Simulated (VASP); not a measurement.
# ZrZn (Pm-3m) in VASP: further runs

The runs below take ZrZn through electric field gradients, with PBEsol.

All numbers are computed with VASP 6.6.1; they aren't measurements. Logs are shortened: lines on timing, memory, paths and dates and some standing lists are left out, and cuts for length are marked.

### 1 The cell of the first run

Symmetry: Pm-3m, No. 221, cubic system. Conventional cell: a = 3.380 Å, b = 3.380 Å, c = 3.380 Å, α = 90.00°, β = 90.00°, γ = 90.00°. Zr (site symmetry m-3m) has 8 Zn at 2.93 Å and 6 Zr at 3.38 Å within 3.9 Å. Within 3.9 Å of Zn (site symmetry m-3m) lie 8 Zr at 2.93 Å and 6 Zn at 3.38 Å.

### 2 Electric field gradients, PBEsol (19.31 Å³/atom)

Input file INCAR:

```
ALGO     = Normal         # electronic algorithm
EDIFF    = 1E-8           # SCF threshold, eV
ENCUT    = 520            # plane-wave cutoff, eV
GGA      = PS             # functional
ISIF     = 2              # what is computed and relaxed
ISMEAR   = -1             # smearing method
LASPH    = True           # aspherical terms in the spheres
LCHARG   = False          # write CHGCAR
LEFG     = True         
LREAL    = False          # projectors in reciprocal space
LWAVE    = False          # write WAVECAR
NBANDS   = 19             # bands
NELM     = 100            # most SCF steps
PREC     = Accurate       # precision mode
SIGMA    = 0.08           # smearing width, eV
```

Input file KPOINTS:

```
k-points
0
Gamma
  10 10 10
```

Input file POSCAR:

```
ZrZn
1.0
    3.3798997711      0.0000000000      0.0000000000
    0.0000000000      3.3798997711      0.0000000000
    0.0000000000      0.0000000000      3.3798997711
Zr Zn
1 1
Direct
    0.5000000000      0.5000000000      0.5000000000
    0.0000000000      0.0000000000      0.0000000000
```

Potentials or basis: VASP PAW PBE potentials, release 64 (Zr_sv, Zn).

The run is started by

```
cat potpaw_PBE.64/Zr_sv/POTCAR potpaw_PBE.64/Zn/POTCAR > POTCAR
mpirun -np 1 vasp_std > vasp.out
```

OUTCAR:

```text
EDIFF = 1E-8
   ENCUT = 520
   GGA = PS
   ISIF = 2
   ISMEAR = -1
   LASPH = True
   LREAL = False
   NELM = 100
   PREC = Accurate

 ion  position               nearest neighbor table
   1  0.500  0.500  0.500-   2 2.93   2 2.93   2 2.93   2 2.93   2 2.93   2 2.93   2 2.93   2 2.93

   2  0.000  0.000  0.000-   1 2.93   1 2.93   1 2.93   1 2.93   1 2.93   1 2.93   1 2.93   1 2.93

  LATTYP: Found a simple cubic cell.
 ALAT       =     3.3798997711

  Lattice vectors:

 A1 = (   3.3798997711,   0.0000000000,   0.0000000000)
 A2 = (   0.0000000000,   3.3798997711,   0.0000000000)
 A3 = (   0.0000000000,   0.0000000000,   3.3798997711)

Analysis of symmetry for initial positions (statically):
=====================================================================
 Subroutine PRICEL returns:
 Original cell was already a primitive cell.

 Routine SETGRP: Setting up the symmetry group for a
 simple cubic supercell.

 Subroutine GETGRP returns: Found 48 space group operations
 (whereof 48 operations were pure point group operations)
 out of a pool of 48 trial point group operations.

The static configuration has the point symmetry O_h .

Analysis of symmetry for dynamics (positions and initial velocities):
=====================================================================
 Subroutine PRICEL returns:
 Original cell was already a primitive cell.

 Routine SETGRP: Setting up the symmetry group for a
 simple cubic supercell.

 Subroutine GETGRP returns: Found 48 space group operations
 (whereof 48 operations were pure point group operations)
 out of a pool of 48 trial point group operations.

The dynamic configuration has the point symmetry O_h .

 Subroutine INISYM returns: Found 48 space group operations
 (whereof 48 operations are pure point group operations),
 and found     1 'primitive' translations

----------------------------------------------------------------------------------------

                                     Primitive cell

  volume of cell :      38.6110

  direct lattice vectors                    reciprocal lattice vectors
     3.379899771  0.000000000  0.000000000     0.295866762  0.000000000  0.000000000
     0.000000000  3.379899771  0.000000000     0.000000000  0.295866762  0.000000000
     0.000000000  0.000000000  3.379899771     0.000000000  0.000000000  0.295866762

  length of vectors
     3.379899771  3.379899771  3.379899771     0.295866762  0.295866762  0.295866762

  position of ions in fractional coordinates (direct lattice)
     0.500000000  0.500000000  0.500000000
     0.000000000  0.000000000  0.000000000

  ion indices of the primitive-cell ions
   primitive index   ion index
                 1           1
                 2           2

----------------------------------------------------------------------------------------

 KPOINTS: k-points

Automatic generation of k-mesh.
 Grid dimensions read from file:
 generate k-points for:   10   10   10

 Generating k-lattice:

  Cartesian coordinates                     Fractional coordinates (reciprocal lattice)
     0.029586676  0.000000000  0.000000000     0.100000000  0.000000000  0.000000000
     0.000000000  0.029586676  0.000000000     0.000000000  0.100000000  0.000000000
     0.000000000  0.000000000  0.029586676     0.000000000  0.000000000  0.100000000

  Length of vectors
     0.029586676  0.029586676  0.029586676

  Shift w.r.t. Gamma in fractional coordinates (k-lattice)
     0.000000000  0.000000000  0.000000000

 Subroutine IBZKPT returns following result:
 ===========================================

 Found     56 irreducible k-points:

 Following reciprocal coordinates:
            Coordinates               Weight
  0.000000  0.000000  0.000000      1.000000
  0.100000  0.000000  0.000000      6.000000
  0.200000  0.000000  0.000000      6.000000
  0.300000  0.000000  0.000000      6.000000
  0.400000  0.000000  0.000000      6.000000
  0.500000  0.000000  0.000000      3.000000
[... 16 lines left out ...]
  0.200000  0.100000  0.100000     24.000000
  0.300000  0.100000  0.100000     24.000000
 [... further k-points ...]
   k-points           NKPTS =     56   k-points in BZ     NKDIM =     56   number of bands    NBANDS=     19
   number of dos      NEDOS =    301   number of ions     NIONS =      2
   total plane-waves  NPLWV =  21952
   dimension x,y,z NGX =    28 NGY =   28 NGZ =   28
   dimension x,y,z NGXF=    56 NGYF=   56 NGZF=   56
   ions per type =               1   1
   NGX,Y,Z   is equivalent  to a cutoff of  13.77, 13.77, 13.77 a.u.
   NGXF,Y,Z  is equivalent  to a cutoff of  27.54, 27.54, 27.54 a.u.
 SYSTEM =  unknown system
   PREC   = accura    normal or accurate (medium, high low for compatibility)
   ISTART =      0    job   : 0-new  1-cont  2-samecut
   ICHARG =      2    charge: 1-file 2-atom 10-const
   ISPIN  =      1    spin polarized calculation?
   LNONCOLLINEAR =      F non collinear calculations
   LSORBIT =      F    spin-orbit coupling
   LASPH  =      T    aspherical Exc in radial PAW
   ENCUT  =  520.0 eV  38.22 Ry    6.18 a.u.   6.28  6.28  6.28*2*pi/ulx,y,z
   NELM   =    100;   NELMIN=  2; NELMDL= -5     # of ELM steps
   EDIFF  = 0.1E-07   stopping-criterion for ELM
   LREAL  =      F    real-space projection
   EDIFFG = 0.1E-06   stopping-criterion for IOM
   NSW    =      0    number of steps for IOM
   IBRION =     -1    ionic relax: 0-MD 1-quasi-New 2-CG
   NFREE  =      0    steps in history (QN), initial steepest desc. (CG)
   ISIF   =      2    stress and relaxation
   ISYM   =      2    0-nonsym 1-usesym 2-fastsym
   POTIM  = 0.5000    time-step for ionic-motion
   TEBEG  =    0.0;   TEEND  =   0.0 temperature during run
   PSTRESS=    0.0 pullay stress
   NELECT =      24.0000    total number of electrons
   NUPDOWN=      -1.0000    fix difference up-down
   EMIN   =  10.00;   EMAX   =-10.00  energy-range for DOS
   EFERMI =   0.00;   METHOD = LEGACY
   ISMEAR =    -1;   SIGMA  =   0.08  broadening in eV -4-tet -1-fermi 0-gaus
   EFERMI_NEDOS =   21; number of points for ismear=-14 and -15
   IALGO  =     38    algorithm
   IMIX   =      4    mixing-type and parameters
     AMIX     =   0.40;   BMIX     =  1.00
     AMIX_MAG =   1.60;   BMIX_MAG =  1.00
  volume/ion in A,a.u.               =      19.31       130.28
  Fermi-wavevector in a.u.,A,eV,Ry     =   1.397145  2.640221 26.558758  1.952014
  Thomas-Fermi vector in A             =   2.520430
   LORBIT       =      0    0 simple, 1 ext, 2 COOP (PROOUT), +10 PAW based schemes
   GGA     = PS    functional components
   LHFCALC =     F    Hartree Fock is set to
   AEXX    =    0.0000 exact exchange contribution
   IVDW    =     0    specifies the selected vdW correction
   LEPSILON=     F    determine dielectric tensor
   LRPA    =     F    only Hartree local field effects (RPA)
 non-spin polarized calculation
  energy-cutoff  :      520.00
  volume of cell :       38.61
 maximum number of plane-waves:      1064
 NGX is ok and might be reduce to    28
   NGX = 13   NGY = 13   NGZ = 13

 number of electron      23.9999989 magnetization

 Free energy of the ion-electron system (eV)
  ---------------------------------------------------
  ext. energy  EPLUGINS =         0.00000000
  ---------------------------------------------------
  free energy    TOTEN  =       -11.19947062 eV

  energy without entropy =      -11.18413539  energy(sigma->0) =      -11.19180300

 E-fermi :   6.2961     XC(G=0): -11.3976

 val. band max:        6.2049101175   @ k =   0.5000   0.2000   0.0000
 cond. band min:       6.3183045454   @ k =   0.5000   0.3000   0.0000
 fundamental gap:      0.1133944279
 Fermi energy:         6.2960593979

 k-point     1 :       0.0000    0.0000    0.0000
  band No.  band energies     occupation
      1     -42.6255      2.00000
      2     -20.5176      2.00000
      3     -20.5176      2.00000
      4     -20.5176      2.00000
      5      -1.4158      2.00000
      6      -0.8809      2.00000
[... 11 lines left out ...]
     18      11.5850      0.00000
     19      16.9147      0.00000

 k-point     2 :       0.1000    0.0000    0.0000
  band No.  band energies     occupation
      1     -42.6231      2.00000
      2     -20.5506      2.00000
      3     -20.5148      2.00000
      4     -20.5148      2.00000
      5      -1.2535      2.00000
      6      -0.8694      2.00000
[... 476 lines left out ...]
 k-point    24 :       0.3000    0.1000    0.1000
  band No.  band energies     occupation
      1     -42.6042      2.00000
      2     -20.7317      2.00000
      3     -20.5287      2.00000
      4     -20.5261      2.00000
      5      -0.7704      2.00000
      6      -0.7035      2.00000
[... 11 lines left out ...]
     18      14.4745      0.00000
     19      16.8388      0.00000

 [... further k-points ...]

------------------------ aborting loop because EDIFF is reached ----------------------------------------

  FORCE on cell =-STRESS in cart. coord.  units (eV):
  Direction    XX          YY          ZZ          XY          YZ          ZX
  --------------------------------------------------------------------------------------
  -------------------------------------------------------------------------------------
  Total       -1.8422530     -1.8422530     -1.8422530     -0.0000000      0.0000000     -0.0000000
  in kB      -76.4448786    -76.4448786    -76.4448786     -0.0000000      0.0000000     -0.0000000
  external PRESSURE =     -76.4448786 kB  Pullay stress =       0.0000000 kB

 VOLUME and BASIS-vectors are now :
 -----------------------------------------------------------------------------
  energy-cutoff  :      520.00
  volume of cell :       38.61
      direct lattice vectors                 reciprocal lattice vectors
     3.379899771  0.000000000  0.000000000     0.295866762  0.000000000  0.000000000
     0.000000000  3.379899771  0.000000000     0.000000000  0.295866762  0.000000000
     0.000000000  0.000000000  3.379899771     0.000000000  0.000000000  0.295866762

 POSITION                                       TOTAL-FORCE (eV/Angst)
 -----------------------------------------------------------------------------------
      1.68995      1.68995      1.68995         0.000000      0.000000      0.000000
      0.00000      0.00000      0.00000         0.000000      0.000000      0.000000
 -----------------------------------------------------------------------------------
    total drift:                               -0.000000      0.000000      0.000000

  FREE ENERGIE OF THE ION-ELECTRON SYSTEM (eV)
  ---------------------------------------------------
  free  energy   TOTEN  =       -11.1994706170 eV

  energy  without entropy=      -11.1841353911  energy(sigma->0) =      -11.19180300

 Electric field gradients (V/A^2)
---------------------------------------------------------------------
 ion       V_xx      V_yy      V_zz      V_xy      V_xz      V_yz
---------------------------------------------------------------------
   1       0.000     0.000    -0.000     0.000    -0.000     0.000
   2      -0.000    -0.000     0.000    -0.000    -0.000    -0.000
---------------------------------------------------------------------

 Electric field gradients after diagonalization (V/A^2)
 (convention: |V_zz| > |V_xx| > |V_yy|)
----------------------------------------------------------------------
 ion       V_xx      V_yy      V_zz     asymmetry (V_yy - V_xx)/ V_zz
----------------------------------------------------------------------
   1       0.000     0.000    -0.000       0.617
   2      -0.000    -0.000     0.000       0.309
----------------------------------------------------------------------

           NMR quadrupolar parameters

 Cq : quadrupolar parameter    Cq=e*Q*V_zz/h
 eta: asymmetry parameters     (V_yy - V_xx)/ V_zz
 Q  : nuclear electric quadrupole moment in mb (millibarn)
----------------------------------------------------------------------
 ion       Cq(MHz)       eta       Q (mb)
----------------------------------------------------------------------
   1      -0.000       0.617       1.000
   2       0.000       0.309       1.000
----------------------------------------------------------------------
```

Run time: 29 s. Hardware: 1 thread of Intel Xeon 8481C, shared host; peak memory 0.18 GiB.

Results:

```
Free energy                             : -11.1995 eV
Pressure                                : -7.6 GPa
Band gap on the k mesh                  : zero (bands 12 and 13 overlap by 0.33 eV)
Largest electric field gradient by atom : under 0.05 V/Å² on every atom
```

Caveat: the cell stands under tension; the PAW data sets were made with another functional, which shifts forces and pressure a little.

### 3 Electric field gradients, PBEsol (18.38 Å³/atom)

This run uses another cell than the first one, of 18.38 Å³/atom.

Input file INCAR:

```
SYSTEM = ZrZn
PREC = Accurate ; ENCUT = 520
EDIFF = 1E-8 ; ISMEAR = -1
SIGMA = 0.08 ; LREAL = .FALSE.
LASPH = .TRUE. ; NELM = 60
ALGO = Normal ; ISIF = 2
LWAVE = .FALSE. ; LCHARG = .FALSE.
GGA = PS ; LEFG = .TRUE.
NBANDS = 19
```

Input file KPOINTS:

```
Automatic mesh
0
G
  10 10 10
  0 0 0
```

Input file POSCAR:

```
ZrZn
1.0
    3.3248427260      0.0000000000      0.0000000000
    0.0000000000      3.3248427260      0.0000000000
    0.0000000000      0.0000000000      3.3248427260
Zr Zn
1 1
Direct
    0.5000000000      0.5000000000      0.5000000000
    0.0000000000      0.0000000000      0.0000000000
```

Potentials or basis: VASP PAW PBE potentials, release 64 (Zr_sv, Zn).

The run is started by

```
cat potpaw_PBE.64/Zr_sv/POTCAR potpaw_PBE.64/Zn/POTCAR > POTCAR
mpirun -np 1 vasp_std > vasp.out
```

OUTCAR:

```text
SYSTEM = ZrZn
   PREC = Accurate
   ENCUT = 520
   EDIFF = 1E-8
   ISMEAR = -1
   LREAL = .FALSE.
   LASPH = .TRUE.
   NELM = 60
   ISIF = 2
   GGA = PS

 ion  position               nearest neighbor table
   1  0.500  0.500  0.500-   2 2.88   2 2.88   2 2.88   2 2.88   2 2.88   2 2.88   2 2.88   2 2.88

   2  0.000  0.000  0.000-   1 2.88   1 2.88   1 2.88   1 2.88   1 2.88   1 2.88   1 2.88   1 2.88

  LATTYP: Found a simple cubic cell.
 ALAT       =     3.3248427260

  Lattice vectors:

 A1 = (   3.3248427260,   0.0000000000,   0.0000000000)
 A2 = (   0.0000000000,   3.3248427260,   0.0000000000)
 A3 = (   0.0000000000,   0.0000000000,   3.3248427260)

Analysis of symmetry for initial positions (statically):
=====================================================================
 Subroutine PRICEL returns:
 Original cell was already a primitive cell.

 Routine SETGRP: Setting up the symmetry group for a
 simple cubic supercell.

 Subroutine GETGRP returns: Found 48 space group operations
[... 717 lines left out ...]
     3.324842726  0.000000000  0.000000000     0.300766106  0.000000000  0.000000000
     0.000000000  3.324842726  0.000000000     0.000000000  0.300766106  0.000000000
     0.000000000  0.000000000  3.324842726     0.000000000  0.000000000  0.300766106

 POSITION                                       TOTAL-FORCE (eV/Angst)
 -----------------------------------------------------------------------------------
      1.66242      1.66242      1.66242         0.000000      0.000000      0.000000
      0.00000      0.00000      0.00000         0.000000      0.000000      0.000000
 -----------------------------------------------------------------------------------
    total drift:                               -0.000000      0.000000      0.000000

  FREE ENERGIE OF THE ION-ELECTRON SYSTEM (eV)
  ---------------------------------------------------
  free  energy   TOTEN  =       -11.2618779871 eV

  energy  without entropy=      -11.2477455760  energy(sigma->0) =      -11.25481178

 Electric field gradients (V/A^2)
---------------------------------------------------------------------
 ion       V_xx      V_yy      V_zz      V_xy      V_xz      V_yz
---------------------------------------------------------------------
   1       0.000     0.000     0.000    -0.000    -0.000    -0.000
   2      -0.000    -0.000     0.000    -0.000    -0.000     0.000
---------------------------------------------------------------------

 Electric field gradients after diagonalization (V/A^2)
 (convention: |V_zz| > |V_xx| > |V_yy|)
----------------------------------------------------------------------
 ion       V_xx      V_yy      V_zz     asymmetry (V_yy - V_xx)/ V_zz
----------------------------------------------------------------------
   1       0.000     0.000     0.000      -0.141
   2      -0.000    -0.000     0.000       0.343
----------------------------------------------------------------------

           NMR quadrupolar parameters

 Cq : quadrupolar parameter    Cq=e*Q*V_zz/h
 eta: asymmetry parameters     (V_yy - V_xx)/ V_zz
 Q  : nuclear electric quadrupole moment in mb (millibarn)
----------------------------------------------------------------------
 ion       Cq(MHz)       eta       Q (mb)
----------------------------------------------------------------------
   1       0.000      -0.141       1.000
   2       0.000       0.343       1.000
----------------------------------------------------------------------
```

OSZICAR:

```text
N       E                     dE             d eps       ncg     rms          rms(c)
DAV:   1     0.185133744974E+03    0.18513E+03   -0.12820E+04  2176   0.162E+03
DAV:   2     0.145349751025E+01   -0.18368E+03   -0.17858E+03  2223   0.368E+02
DAV:   3    -0.115102527196E+02   -0.12964E+02   -0.12825E+02  3300   0.914E+01
DAV:   4    -0.119924600530E+02   -0.48221E+00   -0.47808E+00  2779   0.116E+01
DAV:   5    -0.120007692864E+02   -0.83092E-02   -0.83075E-02  2691   0.150E+00    0.115E+01
DAV:   6    -0.113440469166E+02    0.65672E+00   -0.16526E+00  2658   0.193E+01    0.480E+00
DAV:   7    -0.112709301145E+02    0.73117E-01   -0.35754E-01  2877   0.564E+00    0.114E+00
DAV:   8    -0.112635440423E+02    0.73861E-02   -0.34114E-02  2466   0.261E+00    0.716E-01
DAV:   9    -0.112619546902E+02    0.15894E-02   -0.83816E-03  2553   0.933E-01    0.566E-02
DAV:  10    -0.112618699878E+02    0.84702E-04   -0.59536E-04  2618   0.209E-01    0.438E-02
DAV:  11    -0.112618777738E+02   -0.77861E-05   -0.23906E-05  2922   0.650E-02    0.717E-03
DAV:  12    -0.112618779970E+02   -0.22319E-06   -0.23235E-06  2722   0.206E-02    0.130E-03
DAV:  13    -0.112618779930E+02    0.39968E-08   -0.11412E-07  2887   0.374E-03    0.255E-04
DAV:  14    -0.112618779871E+02    0.58917E-08   -0.18392E-08  2010   0.141E-03
   1 F= -.11261878E+02 E0= -.11254812E+02  d E =-.141324E-01
```

It took 40 s on 1 thread of Intel Xeon 8481C, shared host; peak memory 0.18 GiB.

What came out:

```yaml
Free_energy: -11.2619 eV
Pressure: -3.0 GPa
Band_gap_on_the_k_mesh: zero (bands 12 and 13 overlap by 0.32 eV)
Largest_electric_field_gradient_by_atom: under 0.05 V/Å² on every atom
```

Caveat: the cell stands under tension; the PAW data sets were made with another functional, which shifts forces and pressure a little.

The gap in the log of VASP goes by the Fermi energy; the results here count the filled bands.